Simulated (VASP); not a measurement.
# Ca2AsI (R-3m) in VASP: a series of runs

Ca2AsI is run at these levels: r2SCAN; tasks: single point.

Program: VASP 6.6.1. These are calculated values, not measurements. Logs are shortened: lines on timing, memory, paths and dates and some standing lists are left out, and cuts for length are marked.

## 1. The cell of the first run

The structure is trigonal, space group R-3m (No. 166). Conventional cell: a = 4.318 Å, b = 4.318 Å, c = 21.855 Å, α = 90.00°, β = 90.00°, γ = 120.00°. Ca (site symmetry 3m) has 3 As at 2.88 Å and 3 I at 3.33 Å and 3 Ca at 3.80 Å within 3.9 Å. Within 3.8 Å of As (site symmetry -3m) lie 6 Ca at 2.88 Å. I (site symmetry -3m) has 6 Ca at 3.33 Å and 6 I at 4.32 Å and 6 As at 4.41 Å within 4.5 Å.

## 2. Single point, r2SCAN

POSCAR reads:

```
Ca2AsI
1.0
    2.1588296222      1.2464008635      7.2848684356
   -2.1588296222      1.2464008635      7.2848684356
    0.0000000000     -2.4928017270      7.2848684356
Ca As I
2 1 1
Direct
    0.2323170647      0.2323170647      0.2323170647
    0.7676829353      0.7676829353      0.7676829353
    0.5000000000      0.5000000000      0.5000000000
    0.0000000000      0.0000000000      0.0000000000
```

INCAR.step1 reads:

```
SYSTEM = Ca2AsI
PREC     = Accurate       ! precision mode
ENCUT    = 550            ! plane-wave cutoff, eV
ISMEAR   = 0              ! smearing method
SIGMA    = 0.01           ! smearing width, eV
LREAL    = .False.        ! projectors in reciprocal space
LASPH    = .True.         ! aspherical terms in the spheres
NELM     = 120            ! most SCF steps
NBANDS   = 24             ! bands
GGA      = PE             ! functional
ALGO     = Normal         ! electronic algorithm
EDIFF    = 1E-5           ! SCF threshold, eV
LWAVE    = .True.         ! write WAVECAR
LCHARG   = .False.        ! write CHGCAR
GGA_COMPAT= .False.
```

INCAR.step2 reads:

```
SYSTEM = Ca2AsI
PREC     = Accurate       ! precision mode
ENCUT    = 550            ! plane-wave cutoff, eV
EDIFF    = 1E-6           ! SCF threshold, eV
ISMEAR   = 0              ! smearing method
SIGMA    = 0.01           ! smearing width, eV
LREAL    = .False.        ! projectors in reciprocal space
LASPH    = .True.         ! aspherical terms in the spheres
NELM     = 120            ! most SCF steps
ALGO     = Normal         ! electronic algorithm
ISIF     = 2              ! what is computed and relaxed
LWAVE    = .False.        ! write WAVECAR
LCHARG   = .False.        ! write CHGCAR
METAGGA  = R2SCAN         ! meta-GGA
LMIXTAU  = .True.       
NBANDS   = 24             ! bands
ISTART   = 1            
GGA_COMPAT= .False.
```

KPOINTS reads:

```
regular mesh
0
Gamma
  6 6 6
  0 0 0
```

Potentials or basis: VASP PAW PBE potentials, release 64 (Ca_sv, As, I).

Command:

```sh
cat potpaw_PBE.64/Ca_sv/POTCAR potpaw_PBE.64/As/POTCAR potpaw_PBE.64/I/POTCAR > POTCAR
cp INCAR.step1 INCAR
mpirun -np 1 vasp_std > vasp.out
cp INCAR.step2 INCAR
mpirun -np 1 vasp_std > vasp.out
```

OUTCAR:

```text
SYSTEM = Ca2AsI
   PREC = Accurate
   ENCUT = 550
   EDIFF = 1E-6
   ISMEAR = 0
   LREAL = .False.
   LASPH = .True.
   NELM = 120
   ISIF = 2
   METAGGA = R2SCAN
   ISTART = 1

 ion  position               nearest neighbor table
   1  0.232  0.232  0.232-   3 2.88   3 2.88   3 2.88   4 3.33   4 3.33   4 3.33
   2  0.768  0.768  0.768-   3 2.88   3 2.88   3 2.88   4 3.33   4 3.33   4 3.33
   3  0.500  0.500  0.500-   1 2.88   2 2.88   1 2.88   1 2.88   2 2.88   2 2.88
   4  0.000  0.000  0.000-   2 3.33   1 3.33   2 3.33   2 3.33   1 3.33   1 3.33

  LATTYP: Found a trigonal (rhomboedric) cell.
 ALAT       =     7.6995693759
 COS(alpha) =     0.8427705628

  Lattice vectors:

 A1 = (   2.1588296222,   1.2464008635,   7.2848684356)
 A2 = (  -2.1588296222,   1.2464008635,   7.2848684356)
 A3 = (   0.0000000000,  -2.4928017270,   7.2848684356)

Analysis of symmetry for initial positions (statically):
=====================================================================
 Subroutine PRICEL returns:
 Original cell was already a primitive cell.

 Routine SETGRP: Setting up the symmetry group for a
 trigonal (rhombohedral) supercell.

 Subroutine GETGRP returns: Found 12 space group operations
 (whereof 12 operations were pure point group operations)
 out of a pool of 12 trial point group operations.

The static configuration has the point symmetry D_3d.

Analysis of symmetry for dynamics (positions and initial velocities):
=====================================================================
 Subroutine PRICEL returns:
 Original cell was already a primitive cell.

 Routine SETGRP: Setting up the symmetry group for a
 trigonal (rhombohedral) supercell.

 Subroutine GETGRP returns: Found 12 space group operations
 (whereof 12 operations were pure point group operations)
 out of a pool of 12 trial point group operations.

The dynamic configuration has the point symmetry D_3d.

 Subroutine INISYM returns: Found 12 space group operations
 (whereof 12 operations are pure point group operations),
 and found     1 'primitive' translations

----------------------------------------------------------------------------------------

                                     Primitive cell

  volume of cell :     117.6113

  direct lattice vectors                    reciprocal lattice vectors
     2.158829622  1.246400863  7.284868436     0.231606976  0.133718350  0.045756946
    -2.158829622  1.246400863  7.284868436    -0.231606976  0.133718350  0.045756946
     0.000000000 -2.492801727  7.284868436     0.000000000 -0.267436700  0.045756946

  length of vectors
     7.699569376  7.699569376  7.699569376     0.271322845  0.271322845  0.271322845

  position of ions in fractional coordinates (direct lattice)
     0.232317065  0.232317065  0.232317065
     0.767682935  0.767682935  0.767682935
     0.500000000  0.500000000  0.500000000
     0.000000000  0.000000000  0.000000000

  ion indices of the primitive-cell ions
   primitive index   ion index
                 1           1
                 2           2
                 3           3
                 4           4

----------------------------------------------------------------------------------------

 KPOINTS: regular mesh

Automatic generation of k-mesh.
 Grid dimensions read from file:
 generate k-points for:    6    6    6

 Generating k-lattice:

  Cartesian coordinates                     Fractional coordinates (reciprocal lattice)
     0.038601163  0.022286392  0.007626158     0.166666667  0.000000000  0.000000000
    -0.038601163  0.022286392  0.007626158     0.000000000  0.166666667  0.000000000
     0.000000000 -0.044572783  0.007626158     0.000000000  0.000000000  0.166666667

  Length of vectors
     0.045220474  0.045220474  0.045220474

  Shift w.r.t. Gamma in fractional coordinates (k-lattice)
     0.000000000  0.000000000  0.000000000

 Subroutine IBZKPT returns following result:
 ===========================================

 Found     32 irreducible k-points:

 Following reciprocal coordinates:
            Coordinates               Weight
  0.000000  0.000000  0.000000      1.000000
  0.166667 -0.000000  0.000000      6.000000
  0.333333 -0.000000 -0.000000      6.000000
  0.500000 -0.000000 -0.000000      3.000000
  0.166667  0.166667 -0.000000      6.000000
  0.333333  0.166667 -0.000000     12.000000
[... 16 lines left out ...]
  0.500000  0.500000  0.166667      6.000000
 -0.333333  0.500000  0.166667     12.000000
 [... further k-points ...]
   k-points           NKPTS =     32   k-points in BZ     NKDIM =     32   number of bands    NBANDS=     24
   number of dos      NEDOS =    301   number of ions     NIONS =      4
   total plane-waves  NPLWV = 216000
   dimension x,y,z NGX =    60 NGY =   60 NGZ =   60
   dimension x,y,z NGXF=   120 NGYF=  120 NGZF=  120
   ions per type =               2   1   1
   NGX,Y,Z   is equivalent  to a cutoff of  12.95, 12.95, 12.95 a.u.
   NGXF,Y,Z  is equivalent  to a cutoff of  25.91, 25.91, 25.91 a.u.
 SYSTEM =  Ca2AsI
   PREC   = accura    normal or accurate (medium, high low for compatibility)
   ISTART =      1    job   : 0-new  1-cont  2-samecut
   ICHARG =      0    charge: 1-file 2-atom 10-const
   ISPIN  =      1    spin polarized calculation?
   LNONCOLLINEAR =      F non collinear calculations
   LSORBIT =      F    spin-orbit coupling
   LASPH  =      T    aspherical Exc in radial PAW
   ENCUT  =  550.0 eV  40.42 Ry    6.36 a.u.  14.72 14.72 14.72*2*pi/ulx,y,z
   NELM   =    120;   NELMIN=  2; NELMDL=  0     # of ELM steps
   EDIFF  = 0.1E-05   stopping-criterion for ELM
   LREAL  =      F    real-space projection
   EDIFFG = 0.1E-04   stopping-criterion for IOM
   NSW    =      0    number of steps for IOM
   IBRION =     -1    ionic relax: 0-MD 1-quasi-New 2-CG
   NFREE  =      0    steps in history (QN), initial steepest desc. (CG)
   ISIF   =      2    stress and relaxation
   ISYM   =      2    0-nonsym 1-usesym 2-fastsym
   POTIM  = 0.5000    time-step for ionic-motion
   TEBEG  =    0.0;   TEEND  =   0.0 temperature during run
   PSTRESS=    0.0 pullay stress
   NELECT =      32.0000    total number of electrons
   NUPDOWN=      -1.0000    fix difference up-down
   EMIN   =  10.00;   EMAX   =-10.00  energy-range for DOS
   EFERMI =   0.00;   METHOD = LEGACY
   ISMEAR =     0;   SIGMA  =   0.01  broadening in eV -4-tet -1-fermi 0-gaus
   EFERMI_NEDOS =   21; number of points for ismear=-14 and -15
   IALGO  =     38    algorithm
   IMIX   =      4    mixing-type and parameters
     AMIX     =   0.40;   BMIX     =  1.00
     AMIX_MAG =   1.60;   BMIX_MAG =  1.00
  volume/ion in A,a.u.               =      29.40       198.42
  Fermi-wavevector in a.u.,A,eV,Ry     =   1.060820  2.004660 15.311175  1.125340
  Thomas-Fermi vector in A             =   2.196215
   LORBIT       =      0    0 simple, 1 ext, 2 COOP (PROOUT), +10 PAW based schemes
   METAGGA = R2SCAN    functional components
   LHFCALC =     F    Hartree Fock is set to
   AEXX    =    0.0000 exact exchange contribution
   IVDW    =     0    specifies the selected vdW correction
   LEPSILON=     F    determine dielectric tensor
   LRPA    =     F    only Hartree local field effects (RPA)
 non-spin polarized calculation
 Gauss-broadening in eV      SIGMA  =   0.01
  energy-cutoff  :      550.00
  volume of cell :      117.61
 maximum number of plane-waves:      3478
   NGX = 29   NGY = 29   NGZ = 29

 number of electron      31.9999999 magnetization

 Free energy of the ion-electron system (eV)
  ---------------------------------------------------
  ext. energy  EPLUGINS =         0.00000000
  ---------------------------------------------------
  free energy    TOTEN  =       -59.85362686 eV

  energy without entropy =      -59.85362686  energy(sigma->0) =      -59.85362686

 E-fermi :   3.6465     XC(G=0):  -9.2851

 val. band max:        3.5273684568   @ k =   0.0000   0.0000   0.0000
 cond. band min:       5.2400076048   @ k =   0.5000   0.5000  -0.0000
 fundamental gap:      1.7126391479
 Fermi energy:         3.6465213862

 k-point     1 :       0.0000    0.0000    0.0000
  band No.  band energies     occupation
      1     -38.4626      2.00000
      2     -38.4514      2.00000
      3     -18.7274      2.00000
      4     -18.6159      2.00000
      5     -18.5840      2.00000
      6     -18.5840      2.00000
[... 16 lines left out ...]
     23       7.9871      0.00000
     24       8.6250      0.00000

 k-point     2 :       0.1667   -0.0000    0.0000
  band No.  band energies     occupation
      1     -38.4612      2.00000
      2     -38.4513      2.00000
      3     -18.7186      2.00000
      4     -18.6263      2.00000
      5     -18.5928      2.00000
      6     -18.5905      2.00000
[... 16 lines left out ...]
     23       8.3626      0.00000
     24       8.8485      0.00000

 k-point     3 :       0.3333   -0.0000   -0.0000
  band No.  band energies     occupation
      1     -38.4580      2.00000
      2     -38.4515      2.00000
      3     -18.6999      2.00000
      4     -18.6550      2.00000
      5     -18.6085      2.00000
      6     -18.6016      2.00000
[... 16 lines left out ...]
     23       8.8519      0.00000
     24       9.1816      0.00000
[... 514 lines left out ...]
 k-point    23 :       0.5000    0.5000    0.1667
  band No.  band energies     occupation
      1     -38.4579      2.00000
      2     -38.4516      2.00000
      3     -18.6986      2.00000
      4     -18.6641      2.00000
      5     -18.6049      2.00000
      6     -18.6030      2.00000
[... 16 lines left out ...]
     23       8.7633      0.00000
     24       9.0440      0.00000

 k-point    24 :      -0.3333    0.5000    0.1667
  band No.  band energies     occupation
      1     -38.4558      2.00000
      2     -38.4522      2.00000
      3     -18.6886      2.00000
      4     -18.6724      2.00000
      5     -18.6294      2.00000
      6     -18.5989      2.00000
[... 16 lines left out ...]
     23       8.9488      0.00000
     24       9.0736      0.00000

 [... further k-points ...]

------------------------ aborting loop because EDIFF is reached ----------------------------------------

  FORCE on cell =-STRESS in cart. coord.  units (eV):
  Direction    XX          YY          ZZ          XY          YZ          ZX
  --------------------------------------------------------------------------------------
  -------------------------------------------------------------------------------------
  Total        1.6326282      1.6326282      1.5876886      0.0000000      0.0000000      0.0000000
  in kB       22.2407183     22.2407183     21.6285212      0.0000000      0.0000000      0.0000000
  external PRESSURE =      22.0366526 kB  Pullay stress =       0.0000000 kB

 VOLUME and BASIS-vectors are now :
 -----------------------------------------------------------------------------
  energy-cutoff  :      550.00
  volume of cell :      117.61
      direct lattice vectors                 reciprocal lattice vectors
     2.158829622  1.246400863  7.284868436     0.231606976  0.133718350  0.045756946
    -2.158829622  1.246400863  7.284868436    -0.231606976  0.133718350  0.045756946
     0.000000000 -2.492801727  7.284868436     0.000000000 -0.267436700  0.045756946

 POSITION                                       TOTAL-FORCE (eV/Angst)
 -----------------------------------------------------------------------------------
      0.00000      0.00000      5.07720         0.000000     -0.000000      0.031526
      0.00000      0.00000     16.77741         0.000000      0.000000     -0.031526
      0.00000      0.00000     10.92730         0.000000     -0.000000      0.000000
      0.00000      0.00000      0.00000        -0.000000     -0.000000     -0.000000
 -----------------------------------------------------------------------------------
    total drift:                               -0.000000     -0.000000      0.000000

  FREE ENERGIE OF THE ION-ELECTRON SYSTEM (eV)
  ---------------------------------------------------
  free  energy   TOTEN  =       -59.8536268553 eV

  energy  without entropy=      -59.8536268553  energy(sigma->0) =      -59.85362686
```

It took 8.9 min on 1 thread of Intel Xeon 6975P-C (Granite Rapids), shared host; peak memory 0.58 GiB.

What came out:

```
Free energy            : -59.8536 eV
Pressure               : 2.2 GPa
Largest force          : 0.032 eV/Å
Band gap on the k mesh : 1.71 eV (least direct gap 2.04 eV)
```

Forces on the atoms (eV/Å):
```
Ca   0.000  0.000  0.032
Ca   0.000  0.000 -0.032
As   0.000  0.000  0.000
I    0.000  0.000  0.000
```

Caveat: the PAW data sets were made with another functional, which shifts forces and pressure a little; spin-orbit coupling is left out, which moves the levels of the heavy elements.

## 3. Single point, r2SCAN

This run uses another cell than the first one, of 31.00 Å³/atom.

POSCAR reads:

```
Ca2AsI
1.0
    2.1915506637      1.2652923656      7.4535516830
   -2.1915506637      1.2652923656      7.4535516830
    0.0000000000     -2.5305847313      7.4535516830
Ca As I
2 1 1
Direct
    0.2311722888      0.2311722888      0.2311722888
    0.7688277112      0.7688277112      0.7688277112
    0.5000000000      0.5000000000      0.5000000000
    0.0000000000      0.0000000000      0.0000000000
```

INCAR.step1 reads:

```
  PREC = Accurate
  ENCUT = 550
  ISMEAR = 0
  SIGMA = 0.01
  LREAL = F
  LASPH = T
  NELM = 120
  NBANDS = 24
  GGA = PE
  ALGO = Normal
  EDIFF = 1E-5
  LWAVE = T
  LCHARG = F
  GGA_COMPAT = F
```

INCAR.step2 reads:

```
  PREC = Accurate
  ENCUT = 550
  EDIFF = 1E-6
  ISMEAR = 0
  SIGMA = 0.01
  LREAL = F
  LASPH = T
  NELM = 120
  ALGO = Normal
  ISIF = 2
  LWAVE = F
  LCHARG = F
  METAGGA = R2SCAN
  LMIXTAU = T
  NBANDS = 24
  ISTART = 1
  GGA_COMPAT = F
```

KPOINTS reads:

```
Automatic mesh
0
Gamma
  6 6 6
```

Potentials or basis: VASP PAW PBE potentials, release 64 (Ca_sv, As, I).

Command:

```sh
cat potpaw_PBE.64/Ca_sv/POTCAR potpaw_PBE.64/As/POTCAR potpaw_PBE.64/I/POTCAR > POTCAR
cp INCAR.step1 INCAR
mpirun -np 1 vasp_std > vasp.out
cp INCAR.step2 INCAR
mpirun -np 1 vasp_std > vasp.out
```

Run time: 9.1 min. Hardware: 1 thread of Intel Xeon 6975P-C (Granite Rapids), shared host; peak memory 0.6 GiB.

Results (log left out):

```yaml
Free_energy: -59.8991 eV
Pressure: 0.2 GPa
Largest_force: 0.028 eV/Å
Band_gap_on_the_k_mesh: 1.87 eV (least direct gap 2.18 eV)
```

Forces in eV/Å, atoms in the order of the input:
```
Ca   0.000  0.000  0.028
Ca   0.000  0.000 -0.028
As   0.000  0.000  0.000
I    0.000  0.000  0.000
```

Levels at points of the mesh, in eV from the valence-band top:
```csv
k point,band 14,band 15,band 16,band 17,band 18,band 19
"(0.00, 0.00, 0.00)",-0.57,0.00,0.00,2.80,3.40,3.40
"(0.50, 0.00, 0.00)",-2.03,-0.75,-0.31,2.55,3.39,4.11
"(0.50, 0.50, 0.00)",-1.64,-0.44,-0.31,1.87,3.24,3.48
"(0.50, 0.50, 0.50)",-1.57,-0.15,-0.15,2.94,3.69,3.69
```

Caveat: the PAW data sets were made with another functional, which shifts forces and pressure a little; spin-orbit coupling is left out, which moves the levels of the heavy elements. A k mesh can miss the band edges.

## 4. Single point, r2SCAN

This run uses another cell than the first one, of 33.25 Å³/atom.

POSCAR reads:

```
Ca2AsI
1.0
    2.2346486025      1.2901749722      7.6895196654
   -2.2346486025      1.2901749722      7.6895196654
    0.0000000000     -2.5803499444      7.6895196654
Ca As I
2 1 1
Direct
    0.2295504457      0.2295504457      0.2295504457
    0.7704495543      0.7704495543      0.7704495543
    0.5000000000      0.5000000000      0.5000000000
    0.0000000000      0.0000000000      0.0000000000
```

INCAR.step1 reads:

```
SYSTEM = Ca2AsI
PREC     = Accurate       ! precision mode
ENCUT    = 550            ! plane-wave cutoff, eV
ISMEAR   = 0              ! smearing method
SIGMA    = 0.01           ! smearing width, eV
LREAL    = .FALSE.        ! projectors in reciprocal space
LASPH    = .TRUE.         ! aspherical terms in the spheres
NELM     = 120            ! most SCF steps
NBANDS   = 24             ! bands
GGA      = PE             ! functional
ALGO     = Normal         ! electronic algorithm
EDIFF    = 1E-5           ! SCF threshold, eV
LWAVE    = .TRUE.         ! write WAVECAR
LCHARG   = .FALSE.        ! write CHGCAR
GGA_COMPAT= .FALSE.
```

INCAR.step2 reads:

```
SYSTEM = Ca2AsI
PREC     = Accurate       ! precision mode
ENCUT    = 550            ! plane-wave cutoff, eV
EDIFF    = 1E-6           ! SCF threshold, eV
ISMEAR   = 0              ! smearing method
SIGMA    = 0.01           ! smearing width, eV
LREAL    = .FALSE.        ! projectors in reciprocal space
LASPH    = .TRUE.         ! aspherical terms in the spheres
NELM     = 120            ! most SCF steps
ALGO     = Normal         ! electronic algorithm
ISIF     = 2              ! what is computed and relaxed
LWAVE    = .FALSE.        ! write WAVECAR
LCHARG   = .FALSE.        ! write CHGCAR
METAGGA  = R2SCAN         ! meta-GGA
LMIXTAU  = .TRUE.       
NBANDS   = 24             ! bands
ISTART   = 1            
GGA_COMPAT= .FALSE.
```

KPOINTS reads:

```
regular mesh
0
G
  6 6 6
  0 0 0
```

Command:

```sh
cat potpaw_PBE.64/Ca_sv/POTCAR potpaw_PBE.64/As/POTCAR potpaw_PBE.64/I/POTCAR > POTCAR
cp INCAR.step1 INCAR
mpirun -np 1 vasp_std > vasp.out
cp INCAR.step2 INCAR
mpirun -np 1 vasp_std > vasp.out
```

Run time: 13 min. Hardware: 1 thread of Intel Xeon 6975P-C (Granite Rapids), shared host; peak memory 0.68 GiB.

The run converged. Its results:

- Free energy: -59.8477 eV
- Pressure: -1.9 GPa
- Largest force: 0.029 eV/Å
- Band gap on the k mesh: 2.05 eV (least direct gap 2.33 eV)

Forces on the atoms (eV/Å):
```
Ca   0.000  0.000  0.029
Ca   0.000  0.000 -0.029
As   0.000  0.000  0.000
I    0.000  0.000  0.000
```

Levels at points of the mesh, in eV from the valence-band top:
```csv
k point,band 12,band 13,band 14,band 15,band 16,band 17,band 18,band 19,band 20,band 21
"(0.00, 0.00, 0.00)",-2.36,-2.36,-0.56,0.00,0.00,2.61,3.46,3.46,3.65,4.12
"(0.50, 0.00, 0.00)",-3.39,-2.76,-1.93,-0.63,-0.28,2.58,3.55,4.01,4.71,4.83
"(0.50, 0.50, 0.00)",-3.50,-2.76,-1.58,-0.36,-0.28,2.05,3.22,3.44,4.48,4.94
"(0.50, 0.50, 0.50)",-2.33,-2.33,-1.46,-0.11,-0.11,3.05,3.66,3.66,3.95,4.61
```

Caveat: the PAW data sets were made with another functional, which shifts forces and pressure a little; spin-orbit coupling is left out, which moves the levels of the heavy elements. A k mesh can miss the band edges.

[end of part 1 of 2]
